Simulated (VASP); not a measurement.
# HfIr3 (Pm-3m) in VASP: notebook

Runs on HfIr3. Level: r2SCAN. Tasks: single point.

Everything below comes from runs of VASP 6.6.1. Logs are shortened: lines on timing, memory, paths and dates and some standing lists are left out, and cuts for length are marked.

### 1 The cell of the first run

Symmetry: Pm-3m, No. 221, cubic system. Conventional cell: a = 3.862 Å, b = 3.862 Å, c = 3.862 Å, α = 90.00°, β = 90.00°, γ = 90.00°. Hf (site symmetry m-3m) has 12 Ir at 2.73 Å within 3.6 Å. Ir (site symmetry 4/mmm) has 4 Hf at 2.73 Å and 8 Ir at 2.73 Å within 3.6 Å.

### 2 Single point, r2SCAN (14.40 Å³/atom)

Contents of POSCAR:

```
HfIr3
1.0
    3.8616836425      0.0000000000      0.0000000000
    0.0000000000      3.8616836425      0.0000000000
    0.0000000000      0.0000000000      3.8616836425
Hf Ir
1 3
Direct
    0.0000000000      0.0000000000      0.0000000000
    0.0000000000      0.5000000000      0.5000000000
    0.5000000000      0.0000000000      0.5000000000
    0.5000000000      0.5000000000      0.0000000000
```

Contents of INCAR.step1:

```
PREC = Accurate ; ENCUT = 520
ISMEAR = 0 ; SIGMA = 0.1
LREAL = F ; LASPH = T
NELM = 80 ; NBANDS = 26
GGA = PE ; ALGO = Normal
EDIFF = 1E-4 ; LWAVE = T
LCHARG = F
```

Contents of INCAR.step2:

```
PREC = Accurate ; ENCUT = 520
EDIFF = 1E-7 ; ISMEAR = 0
SIGMA = 0.1 ; LREAL = F
LASPH = T ; NELM = 80
ALGO = Normal ; ISIF = 2
LWAVE = F ; LCHARG = F
METAGGA = R2SCAN ; LMIXTAU = T
NBANDS = 26 ; ISTART = 1
```

Contents of KPOINTS:

```
Automatic mesh
0
Gamma
  12 12 12
```

Potentials or basis: VASP PAW PBE potentials, release 64 (Hf_pv, Ir).

Started as:

```
> cat potpaw_PBE.64/Hf_pv/POTCAR potpaw_PBE.64/Ir/POTCAR > POTCAR
> cp INCAR.step1 INCAR
> mpirun -np 1 vasp_std > vasp.out
> cp INCAR.step2 INCAR
> mpirun -np 1 vasp_std > vasp.out
```

OUTCAR:

```text
PREC = Accurate
   ENCUT = 520
   EDIFF = 1E-7
   ISMEAR = 0
   LREAL = F
   LASPH = T
   NELM = 80
   ISIF = 2
   METAGGA = R2SCAN
   ISTART = 1

 ion  position               nearest neighbor table
   1  0.000  0.000  0.000-   2 2.73   3 2.73   4 2.73   2 2.73   3 2.73   2 2.73   4 2.73   2 2.73
                             3 2.73   4 2.73   3 2.73   4 2.73
   2  0.000  0.500  0.500-   1 2.73   3 2.73   4 2.73   1 2.73   4 2.73   1 2.73   3 2.73   1 2.73
                             3 2.73   4 2.73   4 2.73   3 2.73
   3  0.500  0.000  0.500-   1 2.73   2 2.73   4 2.73   1 2.73   4 2.73   2 2.73   4 2.73   4 2.73
                             1 2.73   2 2.73   1 2.73   2 2.73
   4  0.500  0.500  0.000-   1 2.73   2 2.73   3 2.73   2 2.73   3 2.73   1 2.73   3 2.73   3 2.73
                             1 2.73   2 2.73   2 2.73   1 2.73

  LATTYP: Found a simple cubic cell.
 ALAT       =     3.8616836425

  Lattice vectors:

 A1 = (   3.8616836425,   0.0000000000,   0.0000000000)
 A2 = (   0.0000000000,   3.8616836425,   0.0000000000)
 A3 = (   0.0000000000,   0.0000000000,   3.8616836425)

Analysis of symmetry for initial positions (statically):
=====================================================================
 Subroutine PRICEL returns:
 Original cell was already a primitive cell.

 Routine SETGRP: Setting up the symmetry group for a
 simple cubic supercell.

 Subroutine GETGRP returns: Found 48 space group operations
 (whereof 48 operations were pure point group operations)
 out of a pool of 48 trial point group operations.

The static configuration has the point symmetry O_h .

Analysis of symmetry for dynamics (positions and initial velocities):
=====================================================================
 Subroutine PRICEL returns:
 Original cell was already a primitive cell.

 Routine SETGRP: Setting up the symmetry group for a
 simple cubic supercell.

 Subroutine GETGRP returns: Found 48 space group operations
 (whereof 48 operations were pure point group operations)
 out of a pool of 48 trial point group operations.

The dynamic configuration has the point symmetry O_h .

 Subroutine INISYM returns: Found 48 space group operations
 (whereof 48 operations are pure point group operations),
 and found     1 'primitive' translations

[... 97 lines left out ...]
   NELM   =     80;   NELMIN=  2; NELMDL=  0     # of ELM steps
   EDIFF  = 0.1E-06   stopping-criterion for ELM
   LREAL  =      F    real-space projection
   EDIFFG = 0.1E-05   stopping-criterion for IOM
   NSW    =      0    number of steps for IOM
   IBRION =     -1    ionic relax: 0-MD 1-quasi-New 2-CG
   NFREE  =      0    steps in history (QN), initial steepest desc. (CG)
   ISIF   =      2    stress and relaxation
   ISYM   =      2    0-nonsym 1-usesym 2-fastsym
   POTIM  = 0.5000    time-step for ionic-motion
   TEBEG  =    0.0;   TEEND  =   0.0 temperature during run
   PSTRESS=    0.0 pullay stress
   NELECT =      37.0000    total number of electrons
   NUPDOWN=      -1.0000    fix difference up-down
   EMIN   =  10.00;   EMAX   =-10.00  energy-range for DOS
   EFERMI =   0.00;   METHOD = LEGACY
   ISMEAR =     0;   SIGMA  =   0.10  broadening in eV -4-tet -1-fermi 0-gaus
   EFERMI_NEDOS =   21; number of points for ismear=-14 and -15
   IALGO  =     38    algorithm
   IMIX   =      4    mixing-type and parameters
     AMIX     =   0.40;   BMIX     =  1.00
     AMIX_MAG =   1.60;   BMIX_MAG =  1.00
  volume/ion in A,a.u.               =      14.40        97.16
  Fermi-wavevector in a.u.,A,eV,Ry     =   1.412642  2.669506 27.151199  1.995557
  Thomas-Fermi vector in A             =   2.534369
   LORBIT       =      0    0 simple, 1 ext, 2 COOP (PROOUT), +10 PAW based schemes
   METAGGA = R2SCAN    functional components
   LHFCALC =     F    Hartree Fock is set to
   AEXX    =    0.0000 exact exchange contribution
   IVDW    =     0    specifies the selected vdW correction
   LEPSILON=     F    determine dielectric tensor
   LRPA    =     F    only Hartree local field effects (RPA)
 non-spin polarized calculation
 Gauss-broadening in eV      SIGMA  =   0.10
  energy-cutoff  :      520.00
  volume of cell :       57.59
 maximum number of plane-waves:      1596
 NGX is ok and might be reduce to    30
   NGX = 15   NGY = 15   NGZ = 15

 number of electron      36.9999999 magnetization

 Free energy of the ion-electron system (eV)
  ---------------------------------------------------
  ext. energy  EPLUGINS =         0.00000000
  ---------------------------------------------------
  free energy    TOTEN  =      -205.58819399 eV

  energy without entropy =     -205.57460093  energy(sigma->0) =     -205.58139746

 E-fermi :   8.9505     XC(G=0): -15.0355

 val. band max:        8.9490971831   @ k =   0.3333   0.3333   0.0000
 cond. band min:       8.9701021472   @ k =   0.1667   0.0000   0.0000
 fundamental gap:      0.0210049641
 Fermi energy:         8.9504954928

 k-point     1 :       0.0000    0.0000    0.0000
  band No.  band energies     occupation
      1     -22.0034      2.00000
      2     -22.0034      2.00000
      3     -22.0034      2.00000
      4      -1.3701      2.00000
      5       1.8318      2.00000
      6       1.8614      2.00000
[... 685 lines left out ...]
     25      13.4627      0.00000
     26      16.5734      0.00000

 [... further k-points ...]

------------------------ aborting loop because EDIFF is reached ----------------------------------------

  FORCE on cell =-STRESS in cart. coord.  units (eV):
  Direction    XX          YY          ZZ          XY          YZ          ZX
  --------------------------------------------------------------------------------------
  -------------------------------------------------------------------------------------
  Total        7.8570879      7.8570879      7.8570879      0.0000000     -0.0000000      0.0000000
  in kB      218.5959540    218.5959540    218.5959540      0.0000000     -0.0000000      0.0000000
  external PRESSURE =     218.5959540 kB  Pullay stress =       0.0000000 kB

 VOLUME and BASIS-vectors are now :
 -----------------------------------------------------------------------------
  energy-cutoff  :      520.00
  volume of cell :       57.59
      direct lattice vectors                 reciprocal lattice vectors
     3.861683643  0.000000000  0.000000000     0.258954408  0.000000000  0.000000000
     0.000000000  3.861683643  0.000000000     0.000000000  0.258954408  0.000000000
     0.000000000  0.000000000  3.861683643     0.000000000  0.000000000  0.258954408

 POSITION                                       TOTAL-FORCE (eV/Angst)
 -----------------------------------------------------------------------------------
      0.00000      0.00000      0.00000         0.000000      0.000000      0.000000
      0.00000      1.93084      1.93084         0.000000      0.000000      0.000000
      1.93084      0.00000      1.93084         0.000000      0.000000      0.000000
      1.93084      1.93084      0.00000         0.000000      0.000000      0.000000
 -----------------------------------------------------------------------------------
    total drift:                                0.000000      0.000000     -0.000000

  FREE ENERGIE OF THE ION-ELECTRON SYSTEM (eV)
  ---------------------------------------------------
  free  energy   TOTEN  =      -205.5881939919 eV

  energy  without entropy=     -205.5746009325  energy(sigma->0) =     -205.58139746
```

OUTCAR.step1:

```text
PREC = Accurate
   ENCUT = 520
   ISMEAR = 0
   LREAL = F
[... 929 lines left out ...]
      0.00000      0.00000      0.00000         0.000000      0.000000      0.000000
      0.00000      1.93084      1.93084         0.000000      0.000000      0.000000
      1.93084      0.00000      1.93084         0.000000      0.000000      0.000000
      1.93084      1.93084      0.00000         0.000000      0.000000      0.000000
 -----------------------------------------------------------------------------------
    total drift:                                0.000000      0.000000     -0.000000

  FREE ENERGIE OF THE ION-ELECTRON SYSTEM (eV)
  ---------------------------------------------------
  free  energy   TOTEN  =       -39.3415000471 eV

  energy  without entropy=      -39.3267011130  energy(sigma->0) =      -39.33410058
```

OSZICAR.step1:

```text
N       E                     dE             d eps       ncg     rms          rms(c)
DAV:   1     0.339132165628E+03    0.33913E+03   -0.17178E+04  4368   0.140E+03
DAV:   2    -0.209334443450E+02   -0.36007E+03   -0.34320E+03  4380   0.436E+02
DAV:   3    -0.408168891242E+02   -0.19883E+02   -0.18888E+02  5510   0.975E+01
DAV:   4    -0.414580381866E+02   -0.64115E+00   -0.63606E+00  5208   0.172E+01
DAV:   5    -0.414741958931E+02   -0.16158E-01   -0.16140E-01  5284   0.253E+00    0.813E+01
DAV:   6    -0.397519973334E+02    0.17222E+01   -0.47582E+00  5768   0.191E+01    0.376E+01
DAV:   7    -0.393997423412E+02    0.35225E+00   -0.10087E+00  5360   0.585E+00    0.147E+01
DAV:   8    -0.393478963845E+02    0.51846E-01   -0.33106E-01  5516   0.529E+00    0.286E+00
DAV:   9    -0.393423935865E+02    0.55028E-02   -0.28523E-02  4992   0.163E+00    0.185E+00
DAV:  10    -0.393415299067E+02    0.86368E-03   -0.24132E-03  5308   0.266E-01    0.303E-01
DAV:  11    -0.393415000471E+02    0.29860E-04   -0.13891E-04  3422   0.922E-02
   1 F= -.39341500E+02 E0= -.39334101E+02  d E =-.147989E-01
```

Run time: 5 min. Hardware: 1 thread of Intel Xeon 6975P-C (Granite Rapids), shared host; peak memory 0.25 GiB.

What came out:

| Item | Value |
| --- | --- |
| Free energy | -205.5882 eV |
| Pressure | 21.9 GPa |
| Band gap on the k mesh | zero (an odd number of electrons rules out a gap without spin polarisation) |

Caveat: the cell stands under pressure; the PAW data sets were made with another functional, which shifts forces and pressure a little; spin-orbit coupling is left out, which moves the levels of the heavy elements.

### 3 Single point, r2SCAN (14.86 Å³/atom)

This run uses another cell than the first one, of 14.86 Å³/atom.

Contents of POSCAR:

```
HfIr3
1.0
    3.9023359314      0.0000000000      0.0000000000
    0.0000000000      3.9023359314      0.0000000000
    0.0000000000      0.0000000000      3.9023359314
Hf Ir
1 3
Direct
    0.0000000000      0.0000000000      0.0000000000
    0.0000000000      0.5000000000      0.5000000000
    0.5000000000      0.0000000000      0.5000000000
    0.5000000000      0.5000000000      0.0000000000
```

Contents of INCAR.step1:

```
SYSTEM = HfIr3
PREC = Accurate
ENCUT = 520
ISMEAR = 0
SIGMA = 0.1
LREAL = .FALSE.
LASPH = .TRUE.
NELM = 60
NBANDS = 26
GGA = PE
ALGO = Normal
EDIFF = 1E-4
LWAVE = .TRUE.
LCHARG = .FALSE.
```

Contents of INCAR.step2:

```
SYSTEM = HfIr3
PREC = Accurate
ENCUT = 520
EDIFF = 1E-7
ISMEAR = 0
SIGMA = 0.1
LREAL = .FALSE.
LASPH = .TRUE.
NELM = 60
ALGO = Normal
ISIF = 2
LWAVE = .FALSE.
LCHARG = .TRUE.
METAGGA = R2SCAN
LMIXTAU = .TRUE.
LELF = .TRUE.
LVHAR = .TRUE.
NBANDS = 26
ISTART = 1
```

Contents of KPOINTS:

```
Automatic mesh
0
G
  12 12 12
  0 0 0
```

Potentials or basis: VASP PAW PBE potentials, release 64 (Hf_pv, Ir).

Started as:

```
> cat potpaw_PBE.64/Hf_pv/POTCAR potpaw_PBE.64/Ir/POTCAR > POTCAR
> cp INCAR.step1 INCAR
> mpirun -np 1 vasp_std > vasp.out
> cp INCAR.step2 INCAR
> mpirun -np 1 vasp_std > vasp.out
```

It took 4.8 min on 1 thread of Intel Xeon 6975P-C (Granite Rapids), shared host; peak memory 0.25 GiB.

Results (log left out):

```yaml
Free_energy: -205.7694 eV
Pressure: 10.0 GPa
Band_gap_on_the_k_mesh: zero (an odd number of electrons rules out a gap without spin polarisation)
```

Levels at points of the mesh, in eV from the Fermi level:
```csv
k point,band 15,band 16,band 17,band 18,band 19,band 20,band 21,band 22,band 23,band 24
"(0.00, 0.00, 0.00)",-0.02,1.48,2.15,2.15,2.15,3.07,3.07,3.07,5.21,5.21
"(0.50, 0.00, 0.00)",-1.82,-1.27,-1.15,-1.15,0.35,2.16,2.22,2.22,3.56,4.06
"(0.50, 0.50, 0.00)",-1.81,-1.75,-1.75,-1.70,-0.85,-0.61,3.20,3.20,3.65,3.65
"(0.50, 0.50, 0.50)",-1.81,-0.08,0.84,0.84,0.84,1.56,1.56,1.56,4.31,4.31
```

Caveat: the cell stands under pressure; the PAW data sets were made with another functional, which shifts forces and pressure a little; spin-orbit coupling is left out, which moves the levels of the heavy elements.

(Part 1 of 2 ends here.)
